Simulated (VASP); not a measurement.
# GaAs (F-43m) in VASP: single point with HF

Aim: the single point of GaAs with HF.

Everything below comes from runs of VASP 6.6.1. Logs are shortened: lines on timing, memory, paths and dates and some standing lists are left out, and cuts for length are marked.

### 1 The cell of the first run

The structure is cubic, space group F-43m (No. 216). Conventional cell: a = 5.654 Å, b = 5.654 Å, c = 5.654 Å, α = 90.00°, β = 90.00°, γ = 90.00°. Ga (site symmetry -43m) has 4 As at 2.45 Å within 3.2 Å. As (site symmetry -43m) has 4 Ga at 2.45 Å within 3.2 Å.

### 2 Single point, HF

POSCAR

```
GaAs
1.0
    0.0000000000      2.8268500000      2.8268500000
    2.8268500000      0.0000000000      2.8268500000
    2.8268500000      2.8268500000      0.0000000000
Ga As
1 1
Direct
    0.0000000000      0.0000000000      0.0000000000
    0.2500000000      0.2500000000      0.2500000000
```

INCAR.step1

```
SYSTEM = GaAs
PREC = Accurate ; ENCUT = 520
EDIFF = 1E-5 ; ISMEAR = 0
SIGMA = 0.01 ; LREAL = .FALSE.
LASPH = .TRUE. ; NELM = 80
ALGO = Normal ; ISIF = 2
LWAVE = .TRUE. ; LCHARG = .FALSE.
GGA = PE ; NBANDS = 16
LUSENCCL = .FALSE.
```

INCAR.step2

```
SYSTEM = GaAs
PREC = Accurate ; ENCUT = 520
EDIFF = 1E-7 ; ISMEAR = 0
SIGMA = 0.01 ; LREAL = .FALSE.
LASPH = .TRUE. ; NELM = 80
ALGO = Normal ; ISIF = 2
LWAVE = .FALSE. ; LCHARG = .FALSE.
GGA = PE ; LHFCALC = .TRUE.
AEXX = 1.0 ; ALDAC = 0.0
AGGAC = 0.0 ; PRECFOCK = Normal
ISTART = 1 ; NBANDS = 16
LUSENCCL = .FALSE.
```

KPOINTS

```
regular mesh
0
G
  4 4 4
  0 0 0
```

Potentials or basis: VASP PAW PBE potentials, release 64 (Ga_d, As).

Started as:

```sh
$ cat potpaw_PBE.64/Ga_d/POTCAR potpaw_PBE.64/As/POTCAR > POTCAR
$ cp INCAR.step1 INCAR
$ mpirun -np 1 vasp_std > vasp.out
$ cp INCAR.step2 INCAR
$ mpirun -np 1 vasp_std > vasp.out
```

OUTCAR:

```text
SYSTEM = GaAs
   PREC = Accurate
   ENCUT = 520
   EDIFF = 1E-7
   ISMEAR = 0
   LREAL = .FALSE.
   LASPH = .TRUE.
   NELM = 80
   ISIF = 2
   GGA = PE
   LHFCALC = .TRUE.
   AEXX = 1.0
   PRECFOCK = Normal
   ISTART = 1

 ion  position               nearest neighbor table
   1  0.000  0.000  0.000-   2 2.45   2 2.45   2 2.45   2 2.45
   2  0.250  0.250  0.250-   1 2.45   1 2.45   1 2.45   1 2.45

  LATTYP: Found a face centered cubic cell.
 ALAT       =     5.6537000000

  Lattice vectors:

 A1 = (   0.0000000000,   2.8268500000,   2.8268500000)
 A2 = (   2.8268500000,   0.0000000000,   2.8268500000)
 A3 = (   2.8268500000,   2.8268500000,   0.0000000000)

Analysis of symmetry for initial positions (statically):
=====================================================================
 Subroutine PRICEL returns:
 Original cell was already a primitive cell.

 Routine SETGRP: Setting up the symmetry group for a
 face centered cubic supercell.

 Subroutine GETGRP returns: Found 24 space group operations
 (whereof 24 operations were pure point group operations)
 out of a pool of 48 trial point group operations.

The static configuration has the point symmetry T_d .

Analysis of symmetry for dynamics (positions and initial velocities):
=====================================================================
 Subroutine PRICEL returns:
 Original cell was already a primitive cell.

 Routine SETGRP: Setting up the symmetry group for a
 face centered cubic supercell.

 Subroutine GETGRP returns: Found 24 space group operations
 (whereof 24 operations were pure point group operations)
 out of a pool of 48 trial point group operations.

The dynamic configuration has the point symmetry T_d .

 Subroutine INISYM returns: Found 24 space group operations
 (whereof 24 operations are pure point group operations),
 and found     1 'primitive' translations

----------------------------------------------------------------------------------------

                                     Primitive cell

  volume of cell :      45.1792

  direct lattice vectors                    reciprocal lattice vectors
     0.000000000  2.826850000  2.826850000    -0.176875321  0.176875321  0.176875321
     2.826850000  0.000000000  2.826850000     0.176875321 -0.176875321  0.176875321
     2.826850000  2.826850000  0.000000000     0.176875321  0.176875321 -0.176875321

  length of vectors
     3.997769609  3.997769609  3.997769609     0.306357042  0.306357042  0.306357042

  position of ions in fractional coordinates (direct lattice)
     0.000000000  0.000000000  0.000000000
     0.250000000  0.250000000  0.250000000

  ion indices of the primitive-cell ions
   primitive index   ion index
                 1           1
                 2           2

----------------------------------------------------------------------------------------

 KPOINTS: regular mesh

Automatic generation of k-mesh.
 Grid dimensions read from file:
 generate k-points for:    4    4    4

 Generating k-lattice:

  Cartesian coordinates                     Fractional coordinates (reciprocal lattice)
    -0.044218830  0.044218830  0.044218830     0.250000000  0.000000000  0.000000000
     0.044218830 -0.044218830  0.044218830     0.000000000  0.250000000  0.000000000
     0.044218830  0.044218830 -0.044218830     0.000000000  0.000000000  0.250000000

  Length of vectors
     0.076589260  0.076589260  0.076589260

  Shift w.r.t. Gamma in fractional coordinates (k-lattice)
     0.000000000  0.000000000  0.000000000

 Subroutine IBZKPT returns following result:
 ===========================================

 Found      8 irreducible k-points:

 Following reciprocal coordinates:
            Coordinates               Weight
  0.000000  0.000000  0.000000      1.000000
  0.250000  0.000000  0.000000      8.000000
  0.500000  0.000000  0.000000      4.000000
  0.250000  0.250000  0.000000      6.000000
  0.500000  0.250000  0.000000     24.000000
 -0.250000  0.250000  0.000000     12.000000
  0.500000  0.500000  0.000000      3.000000
 -0.250000  0.500000  0.250000      6.000000
   k-points           NKPTS =      8   k-points in BZ     NKDIM =     64   number of bands    NBANDS=     16
   number of dos      NEDOS =    301   number of ions     NIONS =      2
   total plane-waves  NPLWV =  27000
   dimension x,y,z NGX =    30 NGY =   30 NGZ =   30
   dimension x,y,z NGXF=    60 NGYF=   60 NGZF=   60
   ions per type =               1   1
   NGX,Y,Z   is equivalent  to a cutoff of  12.48, 12.48, 12.48 a.u.
   NGXF,Y,Z  is equivalent  to a cutoff of  24.95, 24.95, 24.95 a.u.
 SYSTEM =  GaAs
   PREC   = accura    normal or accurate (medium, high low for compatibility)
   ISTART =      1    job   : 0-new  1-cont  2-samecut
   ICHARG =      0    charge: 1-file 2-atom 10-const
   ISPIN  =      1    spin polarized calculation?
   LNONCOLLINEAR =      F non collinear calculations
   LSORBIT =      F    spin-orbit coupling
   LASPH  =      T    aspherical Exc in radial PAW
   ENCUT  =  520.0 eV  38.22 Ry    6.18 a.u.   7.43  7.43  7.43*2*pi/ulx,y,z
   NELM   =     80;   NELMIN=  2; NELMDL=  0     # of ELM steps
   EDIFF  = 0.1E-06   stopping-criterion for ELM
   LREAL  =      F    real-space projection
   EDIFFG = 0.1E-05   stopping-criterion for IOM
   NSW    =      0    number of steps for IOM
   IBRION =     -1    ionic relax: 0-MD 1-quasi-New 2-CG
   NFREE  =      0    steps in history (QN), initial steepest desc. (CG)
   ISIF   =      2    stress and relaxation
   ISYM   =      3    0-nonsym 1-usesym 2-fastsym
   POTIM  = 0.5000    time-step for ionic-motion
   TEBEG  =    0.0;   TEEND  =   0.0 temperature during run
   PSTRESS=    0.0 pullay stress
   NELECT =      18.0000    total number of electrons
   NUPDOWN=      -1.0000    fix difference up-down
   EMIN   =  10.00;   EMAX   =-10.00  energy-range for DOS
   EFERMI =   0.00;   METHOD = LEGACY
   ISMEAR =     0;   SIGMA  =   0.01  broadening in eV -4-tet -1-fermi 0-gaus
   EFERMI_NEDOS =   21; number of points for ismear=-14 and -15
   IALGO  =     38    algorithm
   IMIX   =      1    mixing-type and parameters
     AMIX     =   0.40;   BMIX     =  1.00
     AMIX_MAG =   1.60;   BMIX_MAG =  1.00
  volume/ion in A,a.u.               =      22.59       152.44
  Fermi-wavevector in a.u.,A,eV,Ry     =   1.204628  2.276417 19.743799  1.451128
  Thomas-Fermi vector in A             =   2.340347
   LORBIT       =      0    0 simple, 1 ext, 2 COOP (PROOUT), +10 PAW based schemes
   GGA     = PE    functional components
   LHFCALC =     T    Hartree Fock is set to
   PRECFOCK=normal    Normal, Fast or Accurate (Low or Medium for compatibility)
   ENCUT4O =  -1.0   cutoff for four orbital integrals eV
   NKREDX  =     1    reduce k-point grid by
   NKREDY  =     1    reduce k-point grid by
   NKREDZ  =     1    reduce k-point grid by
   AEXX    =    1.0000 exact exchange contribution
   HFSCREEN=    0.0000 screening length (either q_TF or 0.3 A-1)
   HFSCREENC=   0.0000 screening length for correlation (either q_TF or 0.3 A-1)
   ENCUTFOCK=  -1.0 apply spherical cutoff to Coloumb kernel
   IVDW    =     0    specifies the selected vdW correction
   LEPSILON=     F    determine dielectric tensor
   LRPA    =     F    only Hartree local field effects (RPA)
 non-spin polarized calculation
 Gauss-broadening in eV      SIGMA  =   0.01
  energy-cutoff  :      520.00
  volume of cell :       45.18
 maximum number of plane-waves:      1243
 NGX is ok and might be reduce to    30
  NGX = 24; NGY = 24; NGZ = 24

 number of electron      17.9999995 magnetization

 Free energy of the ion-electron system (eV)
  ---------------------------------------------------
  ext. energy  EPLUGINS =         0.00000000
  ---------------------------------------------------
  free energy    TOTEN  =       -16.34564704 eV

  energy without entropy =      -16.34564704  energy(sigma->0) =      -16.34564704

 E-fermi :   1.8521     XC(G=0):   0.0000

 val. band max:        1.8033557052   @ k =   0.0000   0.0000   0.0000
 cond. band min:       9.2880388985   @ k =   0.5000   0.5000   0.0000
 fundamental gap:      7.4846831933
 Fermi energy:         1.8520974973

 k-point     1 :       0.0000    0.0000    0.0000
  band No.  band energies     occupation
      1     -23.1927      2.00000
      2     -23.1927      2.00000
      3     -23.1927      2.00000
      4     -23.0925      2.00000
      5     -23.0925      2.00000
      6     -15.7118      2.00000
[... 8 lines left out ...]
     15      19.3497      0.00000
     16      19.3497      0.00000

 k-point     2 :       0.2500    0.0000    0.0000
  band No.  band energies     occupation
      1     -23.2047      2.00000
      2     -23.1840      2.00000
      3     -23.1840      2.00000
      4     -23.0930      2.00000
      5     -23.0930      2.00000
      6     -14.7822      2.00000
[... 8 lines left out ...]
     15      18.0595      0.00000
     16      18.1570      0.00000

 k-point     3 :       0.5000    0.0000    0.0000
  band No.  band energies     occupation
      1     -23.2169      2.00000
      2     -23.1763      2.00000
      3     -23.1763      2.00000
      4     -23.0924      2.00000
      5     -23.0924      2.00000
      6     -13.3209      2.00000
[... 8 lines left out ...]
     15      21.8705      0.00000
     16      21.8705      0.00000

 k-point     4 :       0.2500    0.2500    0.0000
  band No.  band energies     occupation
      1     -23.2183      2.00000
      2     -23.1750      2.00000
      3     -23.1750      2.00000
      4     -23.0995      2.00000
      5     -23.0890      2.00000
      6     -14.4557      2.00000
[... 8 lines left out ...]
     15      20.5877      0.00000
     16      21.4202      0.00000

 k-point     5 :       0.5000    0.2500    0.0000
  band No.  band energies     occupation
      1     -23.2278      2.00000
      2     -23.1680      2.00000
      3     -23.1662      2.00000
      4     -23.1003      2.00000
      5     -23.0893      2.00000
      6     -12.9118      2.00000
[... 8 lines left out ...]
     15      21.9236      0.00000
     16      22.4963      0.00000

 k-point     6 :      -0.2500    0.2500    0.0000
  band No.  band energies     occupation
      1     -23.2186      2.00000
      2     -23.1744      2.00000
      3     -23.1728      2.00000
      4     -23.0944      2.00000
      5     -23.0936      2.00000
      6     -13.4842      2.00000
[... 8 lines left out ...]
     15      20.3611      0.00000
     16      22.6808      0.00000

 k-point     7 :       0.5000    0.5000    0.0000
  band No.  band energies     occupation
      1     -23.2419      2.00000
      2     -23.1567      2.00000
      3     -23.1567      2.00000
      4     -23.1081      2.00000
      5     -23.0853      2.00000
      6     -12.2826      2.00000
[... 8 lines left out ...]
     15      23.0371      0.00000
     16      23.0380      0.00000

 k-point     8 :      -0.2500    0.5000    0.2500
  band No.  band energies     occupation
      1     -23.2312      2.00000
      2     -23.1688      2.00000
      3     -23.1578      2.00000
      4     -23.1011      2.00000
      5     -23.0905      2.00000
      6     -12.2169      2.00000
[... 8 lines left out ...]
     15      22.4886      0.00000
     16      23.3579      0.00000

------------------------ aborting loop because EDIFF is reached ----------------------------------------

  FORCE on cell =-STRESS in cart. coord.  units (eV):
  Direction    XX          YY          ZZ          XY          YZ          ZX
  --------------------------------------------------------------------------------------
  -------------------------------------------------------------------------------------
  Total        0.9806451      0.9806451      0.9806451     -0.0000000     -0.0000000      0.0000000
  in kB       34.7763641     34.7763641     34.7763641     -0.0000000     -0.0000000      0.0000000
  external PRESSURE =      34.7763641 kB  Pullay stress =       0.0000000 kB

 VOLUME and BASIS-vectors are now :
 -----------------------------------------------------------------------------
  energy-cutoff  :      520.00
  volume of cell :       45.18
      direct lattice vectors                 reciprocal lattice vectors
     0.000000000  2.826850000  2.826850000    -0.176875321  0.176875321  0.176875321
     2.826850000  0.000000000  2.826850000     0.176875321 -0.176875321  0.176875321
     2.826850000  2.826850000  0.000000000     0.176875321  0.176875321 -0.176875321

 POSITION                                       TOTAL-FORCE (eV/Angst)
 -----------------------------------------------------------------------------------
      0.00000      0.00000      0.00000        -0.000000     -0.000000      0.000000
      1.41342      1.41342      1.41342         0.000000      0.000000     -0.000000
 -----------------------------------------------------------------------------------
    total drift:                               -0.000004     -0.000009     -0.000004

  FREE ENERGIE OF THE ION-ELECTRON SYSTEM (eV)
  ---------------------------------------------------
  free  energy   TOTEN  =       -16.3456470374 eV

  energy  without entropy=      -16.3456470374  energy(sigma->0) =      -16.34564704
```

Run time: 2.3 min. Hardware: 1 × NVIDIA H100 80GB with 1 thread of Intel Xeon Platinum 8481C at 2.70GHz (Sapphire Rapids), shared host; peak memory 1.2 GiB.

Results:

| Property | Result |
| --- | --- |
| Free energy | -16.3456 eV |
| Pressure | 3.5 GPa |
| Band gap on the k mesh | 7.48 eV (least direct gap 7.90 eV) |

Caveat: the k points lie up to 0.48 Å⁻¹ apart; the PAW data sets were made with another functional, which shifts forces and pressure a little. A k mesh can miss the band edges.
